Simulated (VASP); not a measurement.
# LiCd3 (Fm-3m) in VASP: notebook

The runs below take LiCd3 through single point, with r2SCAN.

Everything below comes from runs of VASP 6.6.1. Logs are shortened: lines on timing, memory, paths and dates and some standing lists are left out, and cuts for length are marked.

### 1 The cell of the first run

The structure is cubic, space group Fm-3m (No. 225). The conventional cell has a = 6.883 Å, b = 6.883 Å, c = 6.883 Å, α = 90.00°, β = 90.00°, γ = 90.00°. Li (site symmetry m-3m) has 14 Cd at 2.98 to 3.44 Å within 3.9 Å. Cd (site symmetry -43m) has 4 Li at 2.98 Å and 10 Cd at 2.98 to 3.44 Å within 3.9 Å. Within 3.9 Å of Cd (site symmetry m-3m) lie 8 Cd at 2.98 Å and 6 Li at 3.44 Å.

### 2 Single point, r2SCAN

Contents of POSCAR:

```
LiCd3
1.0
    0.0000000000      3.4414096917      3.4414096917
    3.4414096917      0.0000000000      3.4414096917
    3.4414096917      3.4414096917      0.0000000000
Li Cd
1 3
Direct
    0.0000000000      0.0000000000      0.0000000000
    0.2500000000      0.2500000000      0.2500000000
    0.7500000000      0.7500000000      0.7500000000
    0.5000000000      0.5000000000      0.5000000000
```

Contents of INCAR.step1:

```
PREC     = Accurate       # precision mode
ENCUT    = 520            # plane-wave cutoff, eV
ISMEAR   = -1             # smearing method
SIGMA    = 0.15           # smearing width, eV
LREAL    = F              # projectors in reciprocal space
LASPH    = T              # aspherical terms in the spheres
NELM     = 100            # most SCF steps
NBANDS   = 28             # bands
GGA      = PE             # functional
ALGO     = Normal         # electronic algorithm
EDIFF    = 1E-4           # SCF threshold, eV
LWAVE    = T              # write WAVECAR
LCHARG   = F              # write CHGCAR
```

Contents of INCAR.step2:

```
PREC     = Accurate       # precision mode
ENCUT    = 520            # plane-wave cutoff, eV
EDIFF    = 1E-6           # SCF threshold, eV
ISMEAR   = -1             # smearing method
SIGMA    = 0.15           # smearing width, eV
LREAL    = F              # projectors in reciprocal space
LASPH    = T              # aspherical terms in the spheres
NELM     = 100            # most SCF steps
ALGO     = Normal         # electronic algorithm
ISIF     = 2              # what is computed and relaxed
LWAVE    = F              # write WAVECAR
LCHARG   = F              # write CHGCAR
METAGGA  = R2SCAN         # meta-GGA
LMIXTAU  = T            
NBANDS   = 28             # bands
ISTART   = 1
```

Contents of KPOINTS:

```
regular mesh
0
Gamma
  6 6 6
```

Potentials or basis: VASP PAW PBE potentials, release 64 (Li_sv, Cd).

Launch:

```sh
> cat potpaw_PBE.64/Li_sv/POTCAR potpaw_PBE.64/Cd/POTCAR > POTCAR
> cp INCAR.step1 INCAR
> mpirun -np 1 vasp_std > vasp.out
> cp INCAR.step2 INCAR
> mpirun -np 1 vasp_std > vasp.out
```

OUTCAR:

```text
PREC = Accurate
   ENCUT = 520
   EDIFF = 1E-6
   ISMEAR = -1
   LREAL = F
   LASPH = T
   NELM = 100
   ISIF = 2
   METAGGA = R2SCAN
   ISTART = 1

 ion  position               nearest neighbor table
   1  0.000  0.000  0.000-   3 2.98   3 2.98   3 2.98   2 2.98   3 2.98   2 2.98   2 2.98   2 2.98

   2  0.250  0.250  0.250-   1 2.98   1 2.98   1 2.98   1 2.98   4 2.98   4 2.98   4 2.98   4 2.98
                             3 3.44   3 3.44   3 3.44   3 3.44   3 3.44   3 3.44
   3  0.750  0.750  0.750-   4 2.98   4 2.98   4 2.98   1 2.98   4 2.98   1 2.98   1 2.98   1 2.98
                             2 3.44   2 3.44   2 3.44   2 3.44   2 3.44   2 3.44
   4  0.500  0.500  0.500-   2 2.98   2 2.98   2 2.98   2 2.98   3 2.98   3 2.98   3 2.98   3 2.98

  LATTYP: Found a face centered cubic cell.
 ALAT       =     6.8828193834

  Lattice vectors:

 A1 = (   0.0000000000,   3.4414096917,   3.4414096917)
 A2 = (   3.4414096917,   0.0000000000,   3.4414096917)
 A3 = (   3.4414096917,   3.4414096917,   0.0000000000)

Analysis of symmetry for initial positions (statically):
=====================================================================
 Subroutine PRICEL returns:
 Original cell was already a primitive cell.

 Routine SETGRP: Setting up the symmetry group for a
 face centered cubic supercell.

 Subroutine GETGRP returns: Found 48 space group operations
 (whereof 48 operations were pure point group operations)
 out of a pool of 48 trial point group operations.

The static configuration has the point symmetry O_h .

Analysis of symmetry for dynamics (positions and initial velocities):
=====================================================================
 Subroutine PRICEL returns:
 Original cell was already a primitive cell.

 Routine SETGRP: Setting up the symmetry group for a
 face centered cubic supercell.

 Subroutine GETGRP returns: Found 48 space group operations
 (whereof 48 operations were pure point group operations)
 out of a pool of 48 trial point group operations.

The dynamic configuration has the point symmetry O_h .

 Subroutine INISYM returns: Found 48 space group operations
 (whereof 48 operations are pure point group operations),
 and found     1 'primitive' translations

----------------------------------------------------------------------------------------

                                     Primitive cell

  volume of cell :      81.5153

  direct lattice vectors                    reciprocal lattice vectors
     0.000000000  3.441409692  3.441409692    -0.145289299  0.145289299  0.145289299
     3.441409692  0.000000000  3.441409692     0.145289299 -0.145289299  0.145289299
     3.441409692  3.441409692  0.000000000     0.145289299  0.145289299 -0.145289299

  length of vectors
     4.866888260  4.866888260  4.866888260     0.251648447  0.251648447  0.251648447

  position of ions in fractional coordinates (direct lattice)
     0.000000000  0.000000000  0.000000000
     0.250000000  0.250000000  0.250000000
     0.750000000  0.750000000  0.750000000
     0.500000000  0.500000000  0.500000000

  ion indices of the primitive-cell ions
   primitive index   ion index
                 1           1
                 2           2
                 3           3
                 4           4

----------------------------------------------------------------------------------------

 KPOINTS: regular mesh

Automatic generation of k-mesh.
 Grid dimensions read from file:
 generate k-points for:    6    6    6

 Generating k-lattice:

  Cartesian coordinates                     Fractional coordinates (reciprocal lattice)
    -0.024214883  0.024214883  0.024214883     0.166666667  0.000000000  0.000000000
     0.024214883 -0.024214883  0.024214883     0.000000000  0.166666667  0.000000000
     0.024214883  0.024214883 -0.024214883     0.000000000  0.000000000  0.166666667

  Length of vectors
     0.041941408  0.041941408  0.041941408

  Shift w.r.t. Gamma in fractional coordinates (k-lattice)
     0.000000000  0.000000000  0.000000000

 Subroutine IBZKPT returns following result:
 ===========================================

 Found     16 irreducible k-points:

 Following reciprocal coordinates:
            Coordinates               Weight
  0.000000  0.000000  0.000000      1.000000
  0.166667  0.000000  0.000000      8.000000
  0.333333  0.000000  0.000000      8.000000
  0.500000  0.000000  0.000000      4.000000
  0.166667  0.166667  0.000000      6.000000
  0.333333  0.166667  0.000000     24.000000
[... 8 lines left out ...]
 -0.333333  0.333333  0.166667     24.000000
 -0.333333  0.500000  0.166667     12.000000
   k-points           NKPTS =     16   k-points in BZ     NKDIM =     16   number of bands    NBANDS=     28
   number of dos      NEDOS =    301   number of ions     NIONS =      4
   total plane-waves  NPLWV =  46656
   dimension x,y,z NGX =    36 NGY =   36 NGZ =   36
   dimension x,y,z NGXF=    72 NGYF=   72 NGZF=   72
   ions per type =               1   3
   NGX,Y,Z   is equivalent  to a cutoff of  12.30, 12.30, 12.30 a.u.
   NGXF,Y,Z  is equivalent  to a cutoff of  24.59, 24.59, 24.59 a.u.
 SYSTEM =  unknown system
   PREC   = accura    normal or accurate (medium, high low for compatibility)
   ISTART =      1    job   : 0-new  1-cont  2-samecut
   ICHARG =      0    charge: 1-file 2-atom 10-const
   ISPIN  =      1    spin polarized calculation?
   LNONCOLLINEAR =      F non collinear calculations
   LSORBIT =      F    spin-orbit coupling
   LASPH  =      T    aspherical Exc in radial PAW
   ENCUT  =  520.0 eV  38.22 Ry    6.18 a.u.   9.05  9.05  9.05*2*pi/ulx,y,z
   NELM   =    100;   NELMIN=  2; NELMDL=  0     # of ELM steps
   EDIFF  = 0.1E-05   stopping-criterion for ELM
   LREAL  =      F    real-space projection
   EDIFFG = 0.1E-04   stopping-criterion for IOM
   NSW    =      0    number of steps for IOM
   IBRION =     -1    ionic relax: 0-MD 1-quasi-New 2-CG
   NFREE  =      0    steps in history (QN), initial steepest desc. (CG)
   ISIF   =      2    stress and relaxation
   ISYM   =      2    0-nonsym 1-usesym 2-fastsym
   POTIM  = 0.5000    time-step for ionic-motion
   TEBEG  =    0.0;   TEEND  =   0.0 temperature during run
   PSTRESS=    0.0 pullay stress
   NELECT =      39.0000    total number of electrons
   NUPDOWN=      -1.0000    fix difference up-down
   EMIN   =  10.00;   EMAX   =-10.00  energy-range for DOS
   EFERMI =   0.00;   METHOD = LEGACY
   ISMEAR =    -1;   SIGMA  =   0.15  broadening in eV -4-tet -1-fermi 0-gaus
   EFERMI_NEDOS =   21; number of points for ismear=-14 and -15
   IALGO  =     38    algorithm
   IMIX   =      4    mixing-type and parameters
     AMIX     =   0.40;   BMIX     =  1.00
     AMIX_MAG =   1.60;   BMIX_MAG =  1.00
  volume/ion in A,a.u.               =      20.38       137.52
  Fermi-wavevector in a.u.,A,eV,Ry     =   1.280413  2.419629 22.306164  1.639457
  Thomas-Fermi vector in A             =   2.412842
   LORBIT       =      0    0 simple, 1 ext, 2 COOP (PROOUT), +10 PAW based schemes
   METAGGA = R2SCAN    functional components
   LHFCALC =     F    Hartree Fock is set to
   AEXX    =    0.0000 exact exchange contribution
   IVDW    =     0    specifies the selected vdW correction
   LEPSILON=     F    determine dielectric tensor
   LRPA    =     F    only Hartree local field effects (RPA)
 non-spin polarized calculation
  energy-cutoff  :      520.00
  volume of cell :       81.52
 maximum number of plane-waves:      2210
   NGX = 19   NGY = 19   NGZ = 19

 number of electron      39.0000006 magnetization

 Free energy of the ion-electron system (eV)
  ---------------------------------------------------
  ext. energy  EPLUGINS =         0.00000000
  ---------------------------------------------------
  free energy    TOTEN  =       -63.44717152 eV

  energy without entropy =      -63.37009921  energy(sigma->0) =      -63.40863536

 E-fermi :   2.4760     XC(G=0): -11.0896

 val. band max:        2.3698906806   @ k =   0.5000   0.1667   0.0000
 cond. band min:       2.9343183184   @ k =   0.1667   0.1667   0.0000
 fundamental gap:      0.5644276378
 Fermi energy:         2.4759846114

 k-point     1 :       0.0000    0.0000    0.0000
  band No.  band energies     occupation
      1     -46.1439      2.00000
      2      -7.4411      2.00000
      3      -7.4411      2.00000
      4      -7.1391      2.00000
      5      -7.1390      2.00000
      6      -7.1390      2.00000
[... 20 lines left out ...]
     27       7.0719      0.00000
     28       7.0721      0.00000

 k-point     2 :       0.1667    0.0000    0.0000
  band No.  band energies     occupation
      1     -46.1440      2.00000
      2      -7.3848      2.00000
      3      -7.3848      2.00000
      4      -7.2626      2.00000
      5      -7.2153      2.00000
      6      -7.2153      2.00000
[... 20 lines left out ...]
     27       7.7911      0.00000
     28       9.2930      0.00000

 k-point     3 :       0.3333    0.0000    0.0000
  band No.  band energies     occupation
      1     -46.1440      2.00000
      2      -7.2919      2.00000
      3      -7.2919      2.00000
      4      -7.2804      2.00000
      5      -7.2304      2.00000
      6      -7.2304      2.00000
[... 20 lines left out ...]
     27       9.4777      0.00000
     28      13.1851      0.00000

 k-point     4 :       0.5000    0.0000    0.0000
  band No.  band energies     occupation
      1     -46.1440      2.00000
      2      -7.3168      2.00000
      3      -7.3168      2.00000
      4      -7.2417      2.00000
      5      -7.1119      2.00000
      6      -7.1119      2.00000
[... 330 lines left out ...]
     27      11.0161      0.00000
     28      12.7058      0.00000

 k-point    15 :      -0.3333    0.3333    0.1667
  band No.  band energies     occupation
      1     -46.1440      2.00000
      2      -7.3500      2.00000
      3      -7.3423      2.00000
      4      -7.2789      2.00000
      5      -7.1784      2.00000
      6      -7.1096      2.00000
[... 20 lines left out ...]
     27      12.1220      0.00000
     28      12.2426      0.00000

 k-point    16 :      -0.3333    0.5000    0.1667
  band No.  band energies     occupation
      1     -46.1440      2.00000
      2      -7.3582      2.00000
      3      -7.3467      2.00000
      4      -7.3025      2.00000
      5      -7.2837      2.00000
      6      -7.0167      2.00000
[... 20 lines left out ...]
     27      12.6063      0.00000
     28      12.8957      0.00000

------------------------ aborting loop because EDIFF is reached ----------------------------------------

  FORCE on cell =-STRESS in cart. coord.  units (eV):
  Direction    XX          YY          ZZ          XY          YZ          ZX
  --------------------------------------------------------------------------------------
  -------------------------------------------------------------------------------------
  Total       -0.7346026     -0.7346026     -0.7346026     -0.0000000      0.0000000     -0.0000000
  in kB      -14.4385612    -14.4385612    -14.4385612     -0.0000000      0.0000000     -0.0000000
  external PRESSURE =     -14.4385612 kB  Pullay stress =       0.0000000 kB

 VOLUME and BASIS-vectors are now :
 -----------------------------------------------------------------------------
  energy-cutoff  :      520.00
  volume of cell :       81.52
      direct lattice vectors                 reciprocal lattice vectors
     0.000000000  3.441409692  3.441409692    -0.145289299  0.145289299  0.145289299
     3.441409692  0.000000000  3.441409692     0.145289299 -0.145289299  0.145289299
     3.441409692  3.441409692  0.000000000     0.145289299  0.145289299 -0.145289299

 POSITION                                       TOTAL-FORCE (eV/Angst)
 -----------------------------------------------------------------------------------
      0.00000      0.00000      0.00000        -0.000000      0.000000      0.000000
      1.72070      1.72070      1.72070        -0.000000     -0.000000     -0.000000
      5.16211      5.16211      5.16211         0.000000      0.000000      0.000000
      3.44141      3.44141      3.44141        -0.000000      0.000000      0.000000
 -----------------------------------------------------------------------------------
    total drift:                                0.000000      0.000000      0.000000

  FREE ENERGIE OF THE ION-ELECTRON SYSTEM (eV)
  ---------------------------------------------------
  free  energy   TOTEN  =       -63.4471715217 eV

  energy  without entropy=      -63.3700992068  energy(sigma->0) =      -63.40863536
```

Wall time 4.3 min (1 thread of Intel Xeon 8259CL, shared host); peak memory 0.23 GiB.

What came out:

```
Free energy            : -63.4472 eV
Band gap on the k mesh : zero (an odd number of electrons rules out a gap without spin polarisation)
```

Levels at points of the mesh, in eV from the Fermi level:
```csv
k point,band 18,band 19,band 20,band 21,band 22,band 23
"(0.00, 0.00, 0.00)",2.20,2.39,2.39,2.39,3.24,3.24
"(0.50, 0.00, 0.00)",-5.23,1.25,1.25,1.79,2.19,2.19
"(0.50, 0.50, 0.00)",-4.46,-1.69,-1.69,-0.72,2.15,8.76
```

Caveat: the cutoff is under 1.25 times the usual one of these potentials, so pressure, stress and relaxed cells hold a basis-set (Pulay) error; the PAW data sets were made with another functional, which shifts forces and pressure a little.

### 3 Single point, r2SCAN

This run uses another cell than the first one, of 20.97 Å³/atom.

Contents of POSCAR:

```
LiCd3
1.0
    0.0000000000      3.4741869948      3.4741869948
    3.4741869948      0.0000000000      3.4741869948
    3.4741869948      3.4741869948      0.0000000000
Li Cd
1 3
Direct
    0.0000000000      0.0000000000      0.0000000000
    0.2500000000      0.2500000000      0.2500000000
    0.7500000000      0.7500000000      0.7500000000
    0.5000000000      0.5000000000      0.5000000000
```

Contents of INCAR.step1:

```
SYSTEM = LiCd3
  ALGO = Normal
  EDIFF = 1E-4
  ENCUT = 520
  GGA = PE
  ISMEAR = -1
  LASPH = .True.
  LCHARG = .False.
  LREAL = .False.
  LWAVE = .True.
  NBANDS = 28
  NELM = 60
  PREC = Accurate
  SIGMA = 0.15
```

Contents of INCAR.step2:

```
SYSTEM = LiCd3
  ALGO = Normal
  EDIFF = 1E-6
  ENCUT = 520
  ISIF = 2
  ISMEAR = -1
  ISTART = 1
  LASPH = .True.
  LCHARG = .False.
  LMIXTAU = .True.
  LREAL = .False.
  LWAVE = .False.
  METAGGA = R2SCAN
  NBANDS = 28
  NELM = 60
  PREC = Accurate
  SIGMA = 0.15
```

Contents of KPOINTS:

```
k-points
0
Gamma
  6 6 6
  0 0 0
```

Potentials or basis: VASP PAW PBE potentials, release 64 (Li_sv, Cd).

Launch:

```sh
> cat potpaw_PBE.64/Li_sv/POTCAR potpaw_PBE.64/Cd/POTCAR > POTCAR
> cp INCAR.step1 INCAR
> mpirun -np 1 vasp_std > vasp.out
> cp INCAR.step2 INCAR
> mpirun -np 1 vasp_std > vasp.out
```

Run time: 4.7 min. Hardware: 1 thread of Intel Xeon 8259CL, shared host; peak memory 0.26 GiB.

The run converged. Its results:

- Free energy: -63.4175 eV
- Band gap on the k mesh: zero (an odd number of electrons rules out a gap without spin polarisation)

Levels at points of the mesh, in eV from the Fermi level:
```
           k point  band 18  band 19  band 20  band 21  band 22  band 23
(0.00, 0.00, 0.00)     2.04     2.35     2.35     2.35     3.18     3.18
(0.50, 0.00, 0.00)    -5.12     1.24     1.24     1.65     2.16     2.16
(0.50, 0.50, 0.00)    -4.38    -1.62    -1.62    -0.80     2.07     8.58
```

Caveat: the cutoff is under 1.25 times the usual one of these potentials, so pressure, stress and relaxed cells hold a basis-set (Pulay) error; the PAW data sets were made with another functional, which shifts forces and pressure a little.
